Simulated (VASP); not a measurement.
# YPb3 (Pm-3m) in VASP: further runs

YPb3 is run at these levels: r2SCAN; tasks: single point.

Program: VASP 6.6.1. These are calculated values, not measurements. Logs are shortened: lines on timing, memory, paths and dates and some standing lists are left out, and cuts for length are marked.

## (1) The cell of the first run

It takes space group Pm-3m (No. 221, cubic). Conventional cell: a = 4.830 Å, b = 4.830 Å, c = 4.830 Å, α = 90.00°, β = 90.00°, γ = 90.00°. Within 4.5 Å of Y (site symmetry m-3m) lie 12 Pb at 3.42 Å. Pb (site symmetry 4/mmm) has 4 Y at 3.42 Å and 8 Pb at 3.42 Å within 4.5 Å.

## (2) Single point, r2SCAN

Input file POSCAR:

```
YPb3
1.0
    4.8298275300      0.0000000000      0.0000000000
    0.0000000000      4.8298275300      0.0000000000
    0.0000000000      0.0000000000      4.8298275300
Y Pb
1 3
Direct
    0.0000000000      0.0000000000      0.0000000000
    0.0000000000      0.5000000000      0.5000000000
    0.5000000000      0.0000000000      0.5000000000
    0.5000000000      0.5000000000      0.0000000000
```

Input file INCAR.step1:

```
PREC = Accurate
ENCUT = 520
ISMEAR = -1
SIGMA = 0.1
LREAL = False
LASPH = True
NELM = 60
NBANDS = 34
GGA = PE
ALGO = Normal
EDIFF = 1E-4
LWAVE = True
LCHARG = False
```

Input file INCAR.step2:

```
PREC = Accurate
ENCUT = 520
EDIFF = 1E-6
ISMEAR = -1
SIGMA = 0.1
LREAL = False
LASPH = True
NELM = 60
ALGO = Normal
ISIF = 2
LWAVE = False
LCHARG = False
METAGGA = R2SCAN
LMIXTAU = True
NBANDS = 34
ISTART = 1
```

Input file KPOINTS:

```
regular mesh
0
Gamma
  7 7 7
```

Potentials or basis: VASP PAW PBE potentials, release 64 (Y_sv, Pb_d).

Command:

```sh
cat potpaw_PBE.64/Y_sv/POTCAR potpaw_PBE.64/Pb_d/POTCAR > POTCAR
cp INCAR.step1 INCAR
mpirun -np 1 vasp_std > vasp.out
cp INCAR.step2 INCAR
mpirun -np 1 vasp_std > vasp.out
```

OUTCAR:

```text
PREC = Accurate
   ENCUT = 520
   EDIFF = 1E-6
   ISMEAR = -1
   LREAL = False
   LASPH = True
   NELM = 60
   ISIF = 2
   METAGGA = R2SCAN
   ISTART = 1

 ion  position               nearest neighbor table
   1  0.000  0.000  0.000-   2 3.42   3 3.42   4 3.42   2 3.42   3 3.42   2 3.42   4 3.42   2 3.42
                             3 3.42   4 3.42   3 3.42   4 3.42
   2  0.000  0.500  0.500-   1 3.42   3 3.42   4 3.42   1 3.42   4 3.42   1 3.42   3 3.42   1 3.42
                             3 3.42   4 3.42   4 3.42   3 3.42
   3  0.500  0.000  0.500-   1 3.42   2 3.42   4 3.42   1 3.42   4 3.42   2 3.42   4 3.42   4 3.42
                             1 3.42   2 3.42   1 3.42   2 3.42
   4  0.500  0.500  0.000-   1 3.42   2 3.42   3 3.42   2 3.42   3 3.42   1 3.42   3 3.42   3 3.42
                             1 3.42   2 3.42   2 3.42   1 3.42

  LATTYP: Found a simple cubic cell.
 ALAT       =     4.8298275300

  Lattice vectors:

 A1 = (   4.8298275300,   0.0000000000,   0.0000000000)
 A2 = (   0.0000000000,   4.8298275300,   0.0000000000)
 A3 = (   0.0000000000,   0.0000000000,   4.8298275300)

Analysis of symmetry for initial positions (statically):
=====================================================================
 Subroutine PRICEL returns:
 Original cell was already a primitive cell.

 Routine SETGRP: Setting up the symmetry group for a
 simple cubic supercell.

 Subroutine GETGRP returns: Found 48 space group operations
 (whereof 48 operations were pure point group operations)
 out of a pool of 48 trial point group operations.

The static configuration has the point symmetry O_h .

Analysis of symmetry for dynamics (positions and initial velocities):
=====================================================================
 Subroutine PRICEL returns:
 Original cell was already a primitive cell.

 Routine SETGRP: Setting up the symmetry group for a
 simple cubic supercell.

 Subroutine GETGRP returns: Found 48 space group operations
 (whereof 48 operations were pure point group operations)
 out of a pool of 48 trial point group operations.

The dynamic configuration has the point symmetry O_h .

 Subroutine INISYM returns: Found 48 space group operations
 (whereof 48 operations are pure point group operations),
 and found     1 'primitive' translations

----------------------------------------------------------------------------------------

                                     Primitive cell

  volume of cell :     112.6665

  direct lattice vectors                    reciprocal lattice vectors
     4.829827530  0.000000000  0.000000000     0.207046731  0.000000000  0.000000000
     0.000000000  4.829827530  0.000000000     0.000000000  0.207046731  0.000000000
     0.000000000  0.000000000  4.829827530     0.000000000  0.000000000  0.207046731

  length of vectors
     4.829827530  4.829827530  4.829827530     0.207046731  0.207046731  0.207046731

  position of ions in fractional coordinates (direct lattice)
     0.000000000  0.000000000  0.000000000
     0.000000000  0.500000000  0.500000000
     0.500000000  0.000000000  0.500000000
     0.500000000  0.500000000  0.000000000

  ion indices of the primitive-cell ions
   primitive index   ion index
                 1           1
                 2           2
                 3           3
                 4           4

----------------------------------------------------------------------------------------

 KPOINTS: regular mesh

Automatic generation of k-mesh.
 Grid dimensions read from file:
 generate k-points for:    7    7    7

 Generating k-lattice:

  Cartesian coordinates                     Fractional coordinates (reciprocal lattice)
     0.029578104  0.000000000  0.000000000     0.142857143  0.000000000  0.000000000
     0.000000000  0.029578104  0.000000000     0.000000000  0.142857143  0.000000000
     0.000000000  0.000000000  0.029578104     0.000000000  0.000000000  0.142857143

  Length of vectors
     0.029578104  0.029578104  0.029578104

  Shift w.r.t. Gamma in fractional coordinates (k-lattice)
     0.000000000  0.000000000  0.000000000

 Subroutine IBZKPT returns following result:
 ===========================================

 Found     20 irreducible k-points:

 Following reciprocal coordinates:
            Coordinates               Weight
  0.000000  0.000000  0.000000      1.000000
  0.142857  0.000000  0.000000      6.000000
  0.285714  0.000000  0.000000      6.000000
  0.428571  0.000000  0.000000      6.000000
  0.142857  0.142857  0.000000     12.000000
  0.285714  0.142857  0.000000     24.000000
[... 12 lines left out ...]
  0.428571  0.428571  0.285714     24.000000
  0.428571  0.428571  0.428571      8.000000
   k-points           NKPTS =     20   k-points in BZ     NKDIM =     20   number of bands    NBANDS=     34
   number of dos      NEDOS =    301   number of ions     NIONS =      4
   total plane-waves  NPLWV =  46656
   dimension x,y,z NGX =    36 NGY =   36 NGZ =   36
   dimension x,y,z NGXF=    72 NGYF=   72 NGZF=   72
   ions per type =               1   3
   NGX,Y,Z   is equivalent  to a cutoff of  12.39, 12.39, 12.39 a.u.
   NGXF,Y,Z  is equivalent  to a cutoff of  24.78, 24.78, 24.78 a.u.
 SYSTEM =  unknown system
   PREC   = accura    normal or accurate (medium, high low for compatibility)
   ISTART =      1    job   : 0-new  1-cont  2-samecut
   ICHARG =      0    charge: 1-file 2-atom 10-const
   ISPIN  =      1    spin polarized calculation?
   LNONCOLLINEAR =      F non collinear calculations
   LSORBIT =      F    spin-orbit coupling
   LASPH  =      T    aspherical Exc in radial PAW
   ENCUT  =  520.0 eV  38.22 Ry    6.18 a.u.   8.98  8.98  8.98*2*pi/ulx,y,z
   NELM   =     60;   NELMIN=  2; NELMDL=  0     # of ELM steps
   EDIFF  = 0.1E-05   stopping-criterion for ELM
   LREAL  =      F    real-space projection
   EDIFFG = 0.1E-04   stopping-criterion for IOM
   NSW    =      0    number of steps for IOM
   IBRION =     -1    ionic relax: 0-MD 1-quasi-New 2-CG
   NFREE  =      0    steps in history (QN), initial steepest desc. (CG)
   ISIF   =      2    stress and relaxation
   ISYM   =      2    0-nonsym 1-usesym 2-fastsym
   POTIM  = 0.5000    time-step for ionic-motion
   TEBEG  =    0.0;   TEEND  =   0.0 temperature during run
   PSTRESS=    0.0 pullay stress
   NELECT =      53.0000    total number of electrons
   NUPDOWN=      -1.0000    fix difference up-down
   EMIN   =  10.00;   EMAX   =-10.00  energy-range for DOS
   EFERMI =   0.00;   METHOD = LEGACY
   ISMEAR =    -1;   SIGMA  =   0.10  broadening in eV -4-tet -1-fermi 0-gaus
   EFERMI_NEDOS =   21; number of points for ismear=-14 and -15
   IALGO  =     38    algorithm
   IMIX   =      4    mixing-type and parameters
     AMIX     =   0.40;   BMIX     =  1.00
     AMIX_MAG =   1.60;   BMIX_MAG =  1.00
  volume/ion in A,a.u.               =      28.17       190.08
  Fermi-wavevector in a.u.,A,eV,Ry     =   1.273215  2.406028 22.056093  1.621077
  Thomas-Fermi vector in A             =   2.406051
   LORBIT       =      0    0 simple, 1 ext, 2 COOP (PROOUT), +10 PAW based schemes
   METAGGA = R2SCAN    functional components
   LHFCALC =     F    Hartree Fock is set to
   AEXX    =    0.0000 exact exchange contribution
   IVDW    =     0    specifies the selected vdW correction
   LEPSILON=     F    determine dielectric tensor
   LRPA    =     F    only Hartree local field effects (RPA)
 non-spin polarized calculation
  energy-cutoff  :      520.00
  volume of cell :      112.67
 maximum number of plane-waves:      3052
 NGX is ok and might be reduce to    36
   NGX = 17   NGY = 17   NGZ = 17

 number of electron      53.0000034 magnetization

 Free energy of the ion-electron system (eV)
  ---------------------------------------------------
  ext. energy  EPLUGINS =         0.00000000
  ---------------------------------------------------
  free energy    TOTEN  =      -190.67101388 eV

  energy without entropy =     -190.61820393  energy(sigma->0) =     -190.64460891

 E-fermi :   7.2518     XC(G=0): -11.2059

 val. band max:        7.2493981325   @ k =   0.2857   0.2857   0.0000
 cond. band min:       7.4304868797   @ k =   0.4286   0.4286   0.0000
 fundamental gap:      0.1810887472
 Fermi energy:         7.2518121826

 k-point     1 :       0.0000    0.0000    0.0000
  band No.  band energies     occupation
      1     -37.9923      2.00000
      2     -17.3119      2.00000
      3     -17.3119      2.00000
      4     -17.3119      2.00000
      5     -10.5678      2.00000
      6     -10.5678      2.00000
[... 26 lines left out ...]
     33       9.2367      0.00000
     34       9.2367      0.00000

 k-point     2 :       0.1429    0.0000    0.0000
  band No.  band energies     occupation
      1     -37.9923      2.00000
      2     -17.3165      2.00000
      3     -17.3124      2.00000
      4     -17.3124      2.00000
      5     -10.5634      2.00000
      6     -10.5434      2.00000
[... 26 lines left out ...]
     33      10.1601      0.00000
     34      10.7677      0.00000

 k-point     3 :       0.2857    0.0000    0.0000
  band No.  band energies     occupation
      1     -37.9921      2.00000
      2     -17.3267      2.00000
      3     -17.3135      2.00000
      4     -17.3135      2.00000
      5     -10.5529      2.00000
      6     -10.4934      2.00000
[... 26 lines left out ...]
     33      10.4688      0.00000
     34      11.0942      0.00000
[... 556 lines left out ...]
 k-point    19 :       0.4286    0.4286    0.2857
  band No.  band energies     occupation
      1     -37.9914      2.00000
      2     -17.3272      2.00000
      3     -17.3262      2.00000
      4     -17.3215      2.00000
      5     -10.4561      2.00000
      6     -10.4248      2.00000
[... 26 lines left out ...]
     33      11.3834      0.00000
     34      12.5168      0.00000

 k-point    20 :       0.4286    0.4286    0.4286
  band No.  band energies     occupation
      1     -37.9913      2.00000
      2     -17.3254      2.00000
      3     -17.3243      2.00000
      4     -17.3243      2.00000
      5     -10.4606      2.00000
      6     -10.4425      2.00000
[... 26 lines left out ...]
     33      12.9301      0.00000
     34      12.9584      0.00000

------------------------ aborting loop because EDIFF is reached ----------------------------------------

  FORCE on cell =-STRESS in cart. coord.  units (eV):
  Direction    XX          YY          ZZ          XY          YZ          ZX
  --------------------------------------------------------------------------------------
  -------------------------------------------------------------------------------------
  Total        0.7684972      0.7684972      0.7684972     -0.0000000     -0.0000000     -0.0000000
  in kB       10.9284355     10.9284355     10.9284355     -0.0000000     -0.0000000     -0.0000000
  external PRESSURE =      10.9284355 kB  Pullay stress =       0.0000000 kB

 VOLUME and BASIS-vectors are now :
 -----------------------------------------------------------------------------
  energy-cutoff  :      520.00
  volume of cell :      112.67
      direct lattice vectors                 reciprocal lattice vectors
     4.829827530  0.000000000  0.000000000     0.207046731  0.000000000  0.000000000
     0.000000000  4.829827530  0.000000000     0.000000000  0.207046731  0.000000000
     0.000000000  0.000000000  4.829827530     0.000000000  0.000000000  0.207046731

 POSITION                                       TOTAL-FORCE (eV/Angst)
 -----------------------------------------------------------------------------------
      0.00000      0.00000      0.00000         0.000000      0.000000      0.000000
      0.00000      2.41491      2.41491         0.000000      0.000000      0.000000
      2.41491      0.00000      2.41491         0.000000      0.000000      0.000000
      2.41491      2.41491      0.00000         0.000000      0.000000      0.000000
 -----------------------------------------------------------------------------------
    total drift:                                0.000000      0.000000      0.000000

  FREE ENERGIE OF THE ION-ELECTRON SYSTEM (eV)
  ---------------------------------------------------
  free  energy   TOTEN  =      -190.6710138828 eV

  energy  without entropy=     -190.6182039319  energy(sigma->0) =     -190.64460891
```

It took 6.2 min on 1 thread of Intel Xeon 8259CL, shared host; peak memory 0.26 GiB.

Results:

```
Free energy            : -190.6710 eV
Pressure               : 1.1 GPa
Band gap on the k mesh : zero (an odd number of electrons rules out a gap without spin polarisation)
```

Levels at points of the mesh, in eV from the Fermi level:
| k point | band 23 | band 24 | band 25 | band 26 | band 27 | band 28 | band 29 | band 30 |
| --- | --- | --- | --- | --- | --- | --- | --- | --- |
| (0.00, 0.00, 0.00) | -3.05 | -3.05 | -3.05 | 1.55 | 1.55 | 1.55 | 1.66 | 1.66 |

Caveat: the PAW data sets were made with another functional, which shifts forces and pressure a little; spin-orbit coupling is left out, which moves the levels of the heavy elements.

## (3) Single point, r2SCAN

This run uses another cell than the first one, of 28.74 Å³/atom.

Input file POSCAR:

```
YPb3
1.0
    4.8624624858      0.0000000000      0.0000000000
    0.0000000000      4.8624624858      0.0000000000
    0.0000000000      0.0000000000      4.8624624858
Y Pb
1 3
Direct
    0.0000000000      0.0000000000      0.0000000000
    0.0000000000      0.5000000000      0.5000000000
    0.5000000000      0.0000000000      0.5000000000
    0.5000000000      0.5000000000      0.0000000000
```

Input file INCAR.step1:

```
SYSTEM = YPb3
PREC = Accurate
ENCUT = 520
ISMEAR = -1
SIGMA = 0.1
LREAL = .False.
LASPH = .True.
NELM = 60
NBANDS = 34
GGA = PE
ALGO = Normal
EDIFF = 1E-4
LWAVE = .True.
LCHARG = .False.
```

Input file INCAR.step2:

```
SYSTEM = YPb3
PREC = Accurate
ENCUT = 520
EDIFF = 1E-6
ISMEAR = -1
SIGMA = 0.1
LREAL = .False.
LASPH = .True.
NELM = 60
ALGO = Normal
ISIF = 2
LWAVE = .False.
LCHARG = .True.
METAGGA = R2SCAN
LMIXTAU = .True.
LELF = .True.
LVHAR = .True.
NBANDS = 34
ISTART = 1
```

Input file KPOINTS:

```
regular mesh
0
Gamma
  7 7 7
  0 0 0
```

Potentials or basis: VASP PAW PBE potentials, release 64 (Y_sv, Pb_d).

Command:

```sh
cat potpaw_PBE.64/Y_sv/POTCAR potpaw_PBE.64/Pb_d/POTCAR > POTCAR
cp INCAR.step1 INCAR
mpirun -np 1 vasp_std > vasp.out
cp INCAR.step2 INCAR
mpirun -np 1 vasp_std > vasp.out
```

Run time: 6.6 min. Hardware: 1 thread of Intel Xeon 8259CL, shared host; peak memory 0.27 GiB.

The run converged. Its results:

```yaml
Free_energy: -190.6795 eV
Pressure: 0.0 GPa
Band_gap_on_the_k_mesh: zero (an odd number of electrons rules out a gap without spin polarisation)
```

Levels at points of the mesh, in eV from the Fermi level:
```
           k point  band 24  band 25  band 26  band 27  band 28  band 29
(0.00, 0.00, 0.00)    -2.98    -2.98     1.53     1.53     1.53     1.63
```

Caveat: the PAW data sets were made with another functional, which shifts forces and pressure a little; spin-orbit coupling is left out, which moves the levels of the heavy elements.

## (4) Single point, r2SCAN

This run uses another cell than the first one, of 28.74 Å³/atom.

Input file POSCAR:

```
YPb3
1.0
    4.8624624900      0.0000000000      0.0000000000
    0.0000000000      4.8624624900      0.0000000000
    0.0000000000      0.0000000000      4.8624624900
Y Pb
1 3
Direct
    0.0000000000      0.0000000000      0.0000000000
    0.0000000000      0.5000000000      0.5000000000
    0.5000000000      0.0000000000      0.5000000000
    0.5000000000      0.5000000000      0.0000000000
```

INCAR.step1: that of step 3 with these lines changed.

```diff
@@ -7,3 +7,3 @@
 LASPH = .True.
-NELM = 60
+NELM = 100
 NBANDS = 34
```

Input file INCAR.step2:

```
SYSTEM = YPb3
PREC = Accurate
ENCUT = 520
EDIFF = 1E-7
ISMEAR = -1
SIGMA = 0.1
LREAL = .False.
LASPH = .True.
NELM = 100
ALGO = Normal
ISIF = 2
LWAVE = .False.
LCHARG = .False.
METAGGA = R2SCAN
LMIXTAU = .True.
NBANDS = 34
ISTART = 1
```

Input file KPOINTS:

```
Automatic mesh
0
Gamma
  7 7 7
  0 0 0
```

Command:

```sh
cat potpaw_PBE.64/Y_sv/POTCAR potpaw_PBE.64/Pb_d/POTCAR > POTCAR
cp INCAR.step1 INCAR
mpirun -np 1 vasp_std > vasp.out
cp INCAR.step2 INCAR
mpirun -np 1 vasp_std > vasp.out
```

It took 7.4 min on 1 thread of Intel Xeon 8259CL, shared host; peak memory 0.26 GiB.

Results (log left out):

```yaml
Free_energy: -190.6795 eV
Pressure: -0.1 GPa
Band_gap_on_the_k_mesh: zero (an odd number of electrons rules out a gap without spin polarisation)
```

Levels at points of the mesh, in eV from the Fermi level:
| k point | band 23 | band 24 | band 25 | band 26 | band 27 | band 28 | band 29 | band 30 |
| --- | --- | --- | --- | --- | --- | --- | --- | --- |
| (0.00, 0.00, 0.00) | -2.98 | -2.98 | -2.98 | 1.53 | 1.53 | 1.53 | 1.63 | 1.63 |

Caveat: the PAW data sets were made with another functional, which shifts forces and pressure a little; spin-orbit coupling is left out, which moves the levels of the heavy elements.

The gap in the log of VASP goes by the Fermi energy; the results here count the filled bands.